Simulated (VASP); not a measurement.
# SrFeO3 (Pm-3m) in VASP: notebook, part 2 of 3

VASP 6.6.1.

### 3 Single point, PBEsol+U, collinear spin, ferromagnetic start

File INCAR:

```
ALGO = Normal
EDIFF = 1E-7
ENCUT = 520
GGA = PS
ISIF = 2
ISMEAR = -1
ISPIN = 2
LASPH = T
LCHARG = F
LDAU = T
LDAUJ = 0 0 0
LDAUL = -1 2 -1
LDAUPRINT = 1
LDAUTYPE = 2
LDAUU = 0 3 0
LMAXMIX = 4
LORBIT = 11
LREAL = F
LWAVE = F
MAGMOM = 0 3.5 0 0 0
NBANDS = 30
NELM = 150
PREC = Accurate
SIGMA = 0.1
```

File KPOINTS:

```
k-points
0
Gamma
  6 6 6
```

File POSCAR:

```
SrFeO3
1.0
    3.8288140000      0.0000000000      0.0000000000
    0.0000000000      3.8288140000      0.0000000000
    0.0000000000      0.0000000000      3.8288140000
Sr Fe O
1 1 3
Direct
    0.0000000000      0.0000000000      0.0000000000
    0.5000000000      0.5000000000      0.5000000000
    0.0000000000      0.5000000000      0.5000000000
    0.5000000000      0.0000000000      0.5000000000
    0.5000000000      0.5000000000      0.0000000000
```

Potentials or basis: VASP PAW PBE potentials, release 64 (Sr_sv, Fe, O).

Command:

```console
> cat potpaw_PBE.64/Sr_sv/POTCAR potpaw_PBE.64/Fe/POTCAR potpaw_PBE.64/O/POTCAR > POTCAR
> mpirun -np 1 vasp_std > vasp.out
```

OUTCAR:

```text
EDIFF = 1E-7
   ENCUT = 520
   GGA = PS
   ISIF = 2
   ISMEAR = -1
   ISPIN = 2
   LASPH = T
   LORBIT = 11
   LREAL = F
   NELM = 150
   PREC = Accurate

 ion  position               nearest neighbor table
   1  0.000  0.000  0.000-   3 2.71   4 2.71   5 2.71   3 2.71   4 2.71   3 2.71   5 2.71   3 2.71
                             4 2.71   5 2.71   4 2.71   5 2.71   2 3.32   2 3.32   2 3.32   2 3.32
   2  0.500  0.500  0.500-   3 1.91   4 1.91   5 1.91   5 1.91   4 1.91   3 1.91   1 3.32   1 3.32
                             1 3.32   1 3.32   1 3.32   1 3.32   1 3.32   1 3.32
   3  0.000  0.500  0.500-   2 1.91   2 1.91   1 2.71   1 2.71   1 2.71   1 2.71
   4  0.500  0.000  0.500-   2 1.91   2 1.91   1 2.71   1 2.71   1 2.71   1 2.71
   5  0.500  0.500  0.000-   2 1.91   2 1.91   1 2.71   1 2.71   1 2.71   1 2.71

  LATTYP: Found a simple cubic cell.
 ALAT       =     3.8288140000

  Lattice vectors:

 A1 = (   3.8288140000,   0.0000000000,   0.0000000000)
 A2 = (   0.0000000000,   3.8288140000,   0.0000000000)
 A3 = (   0.0000000000,   0.0000000000,   3.8288140000)

Analysis of symmetry for initial positions (statically):
=====================================================================
 Subroutine PRICEL returns:
 Original cell was already a primitive cell.

 Routine SETGRP: Setting up the symmetry group for a
 simple cubic supercell.

 Subroutine GETGRP returns: Found 48 space group operations
 (whereof 48 operations were pure point group operations)
 out of a pool of 48 trial point group operations.

The static configuration has the point symmetry O_h .

Analysis of symmetry for dynamics (positions and initial velocities):
=====================================================================
 Subroutine PRICEL returns:
 Original cell was already a primitive cell.

 Routine SETGRP: Setting up the symmetry group for a
 simple cubic supercell.

 Subroutine GETGRP returns: Found 48 space group operations
 (whereof 48 operations were pure point group operations)
 out of a pool of 48 trial point group operations.
[... 204 lines left out ...]
 fundamental gap:      0.3150994797
 Fermi energy:         3.4068873998

 spin component 1

 k-point     1 :       0.0000    0.0000    0.0000
  band No.  band energies     occupation
      1     -29.1044      1.00000
      2     -15.0253      1.00000
      3     -13.6134      1.00000
      4     -13.6134      1.00000
      5     -11.1538      1.00000
      6     -11.1538      1.00000
[... 649 lines left out ...]
     29      18.0047      0.00000
     30      18.0047      0.00000
 Fermi energy:         3.4068873998

 spin component 2

 k-point     1 :       0.0000    0.0000    0.0000
  band No.  band energies     occupation
      1     -29.0968      1.00000
      2     -14.7691      1.00000
      3     -13.1523      1.00000
      4     -13.1523      1.00000
      5     -11.1414      1.00000
      6     -11.1414      1.00000
[... 649 lines left out ...]
     29      18.2331      0.00000
     30      18.2331      0.00000

------------------------ aborting loop because EDIFF is reached ----------------------------------------

  FORCE on cell =-STRESS in cart. coord.  units (eV):
  Direction    XX          YY          ZZ          XY          YZ          ZX
  --------------------------------------------------------------------------------------
  -------------------------------------------------------------------------------------
  Total       -0.0645555     -0.0645555     -0.0645555      0.0000000      0.0000000     -0.0000000
  in kB       -1.8426850     -1.8426850     -1.8426850      0.0000000      0.0000000     -0.0000000
  external PRESSURE =      -1.8426850 kB  Pullay stress =       0.0000000 kB

 VOLUME and BASIS-vectors are now :
 -----------------------------------------------------------------------------
  energy-cutoff  :      520.00
  volume of cell :       56.13
      direct lattice vectors                 reciprocal lattice vectors
     3.828814000  0.000000000  0.000000000     0.261177482  0.000000000  0.000000000
     0.000000000  3.828814000  0.000000000     0.000000000  0.261177482  0.000000000
     0.000000000  0.000000000  3.828814000     0.000000000  0.000000000  0.261177482

 POSITION                                       TOTAL-FORCE (eV/Angst)
 -----------------------------------------------------------------------------------
      0.00000      0.00000      0.00000         0.000000      0.000000      0.000000
      1.91441      1.91441      1.91441         0.000000      0.000000      0.000000
      0.00000      1.91441      1.91441         0.000000      0.000000      0.000000
      1.91441      0.00000      1.91441         0.000000      0.000000      0.000000
      1.91441      1.91441      0.00000         0.000000      0.000000      0.000000
 -----------------------------------------------------------------------------------
    total drift:                                0.000000      0.000000      0.000000

  FREE ENERGIE OF THE ION-ELECTRON SYSTEM (eV)
  ---------------------------------------------------
  free  energy   TOTEN  =       -34.6852559859 eV

  energy  without entropy=      -34.6612130453  energy(sigma->0) =      -34.67323452

 total charge

# of ion       s       p       d       tot
------------------------------------------
    1        2.000   5.769   0.222   7.991
    2        0.446   0.727   5.953   7.126
    3        1.563   3.423   0.000   4.986
    4        1.563   3.423   0.000   4.986
    5        1.563   3.423   0.000   4.986
--------------------------------------------------
tot          7.135  16.764   6.176  30.075

 magnetization (x)

# of ion       s       p       d       tot
------------------------------------------
    1        0.001   0.003   0.005   0.009
    2        0.023   0.027   3.517   3.567
    3        0.012   0.105   0.000   0.116
    4        0.012   0.105   0.000   0.116
    5        0.012   0.105   0.000   0.116
--------------------------------------------------
tot          0.059   0.344   3.522   3.925
```

stdout:

```text
POSCAR found type information on POSCAR SrFeO
 POSCAR found :  3 types and       5 ions
 scaLAPACK will be used
 -----------------------------------------------------------------------------
|                                                                             |
|                                                                             |
|     You enforced a specific xc type in the INCAR file but a different       |
|     I HOPE YOU KNOW WHAT YOU ARE DOING!                                     |
|                                                                             |
 -----------------------------------------------------------------------------

 LDA part: xc-table for (Slater+PW92), standard interpolation
 POSCAR, INCAR and KPOINTS ok, starting setup
 FFT: planning ... GRIDC
 FFT: planning ... GRID_SOFT
 FFT: planning ... GRID
 WAVECAR not read
 entering main loop
```

Run time: 1.7 min. Hardware: 1 thread of Intel Xeon 8259CL, shared host; peak memory 0.21 GiB.

Results:

| Item | Value |
| --- | --- |
| Free energy | -34.6853 eV |
| Pressure | -0.2 GPa |
| Net moment | 4.05 μB per cell |
| Site moments | Sr +0.01; Fe +3.57; O +0.12 μB |
| Valence electrons inside the program's atomic spheres | Sr 7.99; Fe 7.13; O 4.99 |

Levels at points of the mesh, in eV from the Fermi level:
Spin up:
```tsv
k point	band 18	band 19	band 20	band 21	band 22	band 23
(0.00, 0.00, 0.00)	-1.61	-0.86	-0.86	-0.86	5.29	5.29
(0.50, 0.00, 0.00)	-1.40	-1.15	-1.15	-0.31	7.30	7.54
(0.50, 0.50, 0.00)	-1.60	-1.60	-0.50	2.05	8.06	8.28
(0.50, 0.50, 0.50)	-0.40	-0.40	2.06	2.06	6.93	6.93
```
Spin down:
| k point | band 14 | band 15 | band 16 | band 17 | band 18 | band 19 |
| --- | --- | --- | --- | --- | --- | --- |
| (0.00, 0.00, 0.00) | -0.64 | -0.64 | -0.64 | 0.30 | 0.30 | 0.30 |
| (0.50, 0.00, 0.00) | -2.21 | -1.17 | -1.17 | 0.38 | 1.05 | 1.90 |
| (0.50, 0.50, 0.00) | -1.71 | -1.71 | -0.16 | 1.84 | 1.84 | 1.86 |
| (0.50, 0.50, 0.50) | -0.06 | -0.06 | -0.06 | 2.23 | 2.23 | 2.23 |

Eigenvalues of the final occupation matrices:
```
    site  spin  trace               eigenvalues
site 2 d     1   4.75  0.90 0.90 0.99 0.99 0.99
site 2 d     2   1.23  0.18 0.18 0.18 0.35 0.35
```

Caveat: the PAW data sets were made with another functional, which shifts forces and pressure a little; a cell with one magnetic atom can't hold antiferromagnetic order, which such compounds often take.

### 4 Single point, PBEsol+U, collinear spin, ferromagnetic start

File INCAR:

```
SYSTEM = SrFeO3
ALGO = Normal
EDIFF = 1E-6
ENCUT = 520
GGA = PS
ISIF = 2
ISMEAR = -1
ISPIN = 2
LASPH = .True.
LCHARG = .False.
LDAU = .True.
LDAUJ = 0 0 0
LDAUL = -1 2 -1
LDAUPRINT = 1
LDAUTYPE = 2
LDAUU = 0 4.5 0
LMAXMIX = 4
LORBIT = 11
LREAL = .False.
LWAVE = .False.
MAGMOM = 0 3.5 0 0 0
NBANDS = 30
NELM = 150
PREC = Accurate
SIGMA = 0.1
```

File KPOINTS:

```
k-points
0
Gamma
  6 6 6
  0 0 0
```

POSCAR is that of step 3.

Potentials or basis: VASP PAW PBE potentials, release 64 (Sr_sv, Fe, O).

Command:

```console
> cat potpaw_PBE.64/Sr_sv/POTCAR potpaw_PBE.64/Fe/POTCAR potpaw_PBE.64/O/POTCAR > POTCAR
> mpirun -np 1 vasp_std > vasp.out
```

OUTCAR:

```text
SYSTEM = SrFeO3
   EDIFF = 1E-6
   ENCUT = 520
   GGA = PS
   ISIF = 2
   ISMEAR = -1
   ISPIN = 2
   LASPH = .True.
   LORBIT = 11
   LREAL = .False.
   NELM = 150
   PREC = Accurate

 ion  position               nearest neighbor table
   1  0.000  0.000  0.000-   3 2.71   4 2.71   5 2.71   3 2.71   4 2.71   3 2.71   5 2.71   3 2.71
                             4 2.71   5 2.71   4 2.71   5 2.71   2 3.32   2 3.32   2 3.32   2 3.32
   2  0.500  0.500  0.500-   3 1.91   4 1.91   5 1.91   5 1.91   4 1.91   3 1.91   1 3.32   1 3.32
                             1 3.32   1 3.32   1 3.32   1 3.32   1 3.32   1 3.32
   3  0.000  0.500  0.500-   2 1.91   2 1.91   1 2.71   1 2.71   1 2.71   1 2.71
   4  0.500  0.000  0.500-   2 1.91   2 1.91   1 2.71   1 2.71   1 2.71   1 2.71
   5  0.500  0.500  0.000-   2 1.91   2 1.91   1 2.71   1 2.71   1 2.71   1 2.71

  LATTYP: Found a simple cubic cell.
 ALAT       =     3.8288140000

  Lattice vectors:

 A1 = (   3.8288140000,   0.0000000000,   0.0000000000)
 A2 = (   0.0000000000,   3.8288140000,   0.0000000000)
 A3 = (   0.0000000000,   0.0000000000,   3.8288140000)

Analysis of symmetry for initial positions (statically):
[... 1561 lines left out ...]
  -------------------------------------------------------------------------------------
  Total        0.3222831      0.3222831      0.3222831      0.0000000     -0.0000000      0.0000000
  in kB        9.1993115      9.1993115      9.1993115      0.0000000     -0.0000000      0.0000000
  external PRESSURE =       9.1993115 kB  Pullay stress =       0.0000000 kB

 VOLUME and BASIS-vectors are now :
 -----------------------------------------------------------------------------
  energy-cutoff  :      520.00
  volume of cell :       56.13
      direct lattice vectors                 reciprocal lattice vectors
     3.828814000  0.000000000  0.000000000     0.261177482  0.000000000  0.000000000
     0.000000000  3.828814000  0.000000000     0.000000000  0.261177482  0.000000000
     0.000000000  0.000000000  3.828814000     0.000000000  0.000000000  0.261177482

 POSITION                                       TOTAL-FORCE (eV/Angst)
 -----------------------------------------------------------------------------------
      0.00000      0.00000      0.00000         0.000000      0.000000      0.000000
      1.91441      1.91441      1.91441         0.000000      0.000000      0.000000
      0.00000      1.91441      1.91441         0.000000      0.000000      0.000000
      1.91441      0.00000      1.91441         0.000000      0.000000      0.000000
      1.91441      1.91441      0.00000         0.000000      0.000000      0.000000
 -----------------------------------------------------------------------------------
    total drift:                                0.000000      0.000000      0.000000

  FREE ENERGIE OF THE ION-ELECTRON SYSTEM (eV)
  ---------------------------------------------------
  free  energy   TOTEN  =       -33.9046539926 eV

  energy  without entropy=      -33.8680186441  energy(sigma->0) =      -33.88633632

 total charge

# of ion       s       p       d       tot
------------------------------------------
    1        2.000   5.770   0.223   7.993
    2        0.450   0.734   5.936   7.119
    3        1.563   3.427   0.000   4.990
    4        1.563   3.427   0.000   4.990
    5        1.563   3.427   0.000   4.990
--------------------------------------------------
tot          7.139  16.785   6.159  30.083

 magnetization (x)

# of ion       s       p       d       tot
------------------------------------------
    1        0.001   0.002   0.004   0.007
    2        0.026   0.030   3.742   3.798
    3        0.011   0.073   0.000   0.084
    4        0.011   0.073   0.000   0.084
    5        0.011   0.073   0.000   0.084
--------------------------------------------------
tot          0.059   0.250   3.746   4.055
```

OSZICAR:

```text
N       E                     dE             d eps       ncg     rms          rms(c)
DAV:   1     0.298778698652E+03    0.29878E+03   -0.17678E+04  2408   0.130E+03
DAV:   2    -0.158432548729E+02   -0.31462E+03   -0.28669E+03  2610   0.330E+02
DAV:   3    -0.437210203210E+02   -0.27878E+02   -0.27259E+02  2918   0.109E+02
DAV:   4    -0.445337904658E+02   -0.81277E+00   -0.80935E+00  3480   0.169E+01
DAV:   5    -0.445466191353E+02   -0.12829E-01   -0.12825E-01  2878   0.182E+00    0.357E+01
DAV:   6    -0.386040913072E+02    0.59425E+01   -0.46579E+01  3126   0.927E+01    0.558E+01
DAV:   7    -0.344358785933E+02    0.41682E+01   -0.26619E+01  2682   0.877E+01    0.200E+01
DAV:   8    -0.340035987259E+02    0.43228E+00   -0.27174E+00  3392   0.262E+01    0.112E+01
DAV:   9    -0.339324128967E+02    0.71186E-01   -0.11364E+00  3306   0.192E+01    0.753E+00
DAV:  10    -0.339484223254E+02   -0.16009E-01   -0.22322E-01  2728   0.300E+00    0.399E+00
DAV:  11    -0.339124869549E+02    0.35935E-01   -0.39662E-02  2784   0.382E+00    0.185E+00
DAV:  12    -0.339048582857E+02    0.76287E-02   -0.20832E-02  3106   0.245E+00    0.657E-01
DAV:  13    -0.339043464343E+02    0.51185E-03   -0.72785E-03  3372   0.115E+00    0.242E-01
DAV:  14    -0.339046464750E+02   -0.30004E-03   -0.90734E-04  2956   0.205E-01    0.112E-01
DAV:  15    -0.339046369925E+02    0.94824E-05   -0.32356E-04  2846   0.349E-01    0.433E-02
DAV:  16    -0.339046510499E+02   -0.14057E-04   -0.39925E-05  3306   0.641E-02    0.270E-02
DAV:  17    -0.339046538724E+02   -0.28224E-05   -0.42789E-06  3104   0.254E-02    0.181E-02
DAV:  18    -0.339046539926E+02   -0.12025E-06   -0.80944E-07  2022   0.874E-03
   1 F= -.33904654E+02 E0= -.33886336E+02  d E =-.366353E-01  mag=     4.1379
```

Wall time 89 s (1 thread of Intel Xeon 8259CL, shared host); peak memory 0.21 GiB.

What came out:

| Property | Result |
| --- | --- |
| Free energy | -33.9047 eV |
| Pressure | 0.9 GPa |
| Net moment | 4.14 μB per cell |
| Site moments | Sr +0.01; Fe +3.80; O +0.08 μB |
| Valence electrons inside the program's atomic spheres | Sr 7.99; Fe 7.12; O 4.99 |

Levels at points of the mesh, in eV from the Fermi level:
Spin up:
```
           k point  band 16  band 17  band 18  band 19  band 20  band 21  band 22  band 23  band 24  band 25
(0.00, 0.00, 0.00)    -1.44    -1.44    -1.44    -0.69    -0.69    -0.69     5.44     5.44     6.43     8.02
(0.50, 0.00, 0.00)    -2.31    -1.23    -1.23    -1.13    -1.13    -0.65     7.46     7.69     8.36     9.84
(0.50, 0.50, 0.00)    -1.85    -1.85    -1.63    -1.63    -0.32     1.74     8.21     8.43     9.82     9.82
(0.50, 0.50, 0.50)    -1.89    -0.22    -0.22    -0.22     1.75     1.75     7.07     7.07     7.07    10.16
```
Spin down:
| k point | band 12 | band 13 | band 14 | band 15 | band 16 | band 17 | band 18 | band 19 | band 20 | band 21 |
| --- | --- | --- | --- | --- | --- | --- | --- | --- | --- | --- |
| (0.00, 0.00, 0.00) | -1.18 | -1.18 | -0.53 | -0.53 | -0.53 | 0.92 | 0.92 | 0.92 | 1.38 | 1.38 |
| (0.50, 0.00, 0.00) | -2.33 | -2.33 | -2.09 | -1.06 | -1.06 | 1.01 | 1.39 | 2.42 | 2.42 | 3.27 |
| (0.50, 0.50, 0.00) | -2.90 | -2.90 | -1.60 | -1.60 | -0.04 | 2.16 | 2.38 | 2.38 | 2.59 | 5.15 |
| (0.50, 0.50, 0.50) | -3.65 | -3.65 | 0.06 | 0.06 | 0.06 | 2.79 | 2.79 | 2.79 | 5.15 | 5.15 |

Eigenvalues of the final occupation matrices:
```csv
site,spin,trace,eigenvalues
site 2 d,1,4.86,0.94 0.94 0.99 0.99 0.99
site 2 d,2,1.11,0.15 0.15 0.15 0.33 0.33
```

Caveat: the PAW data sets were made with another functional, which shifts forces and pressure a little; a cell with one magnetic atom can't hold antiferromagnetic order, which such compounds often take.

(Continued in part 3 of 3.)
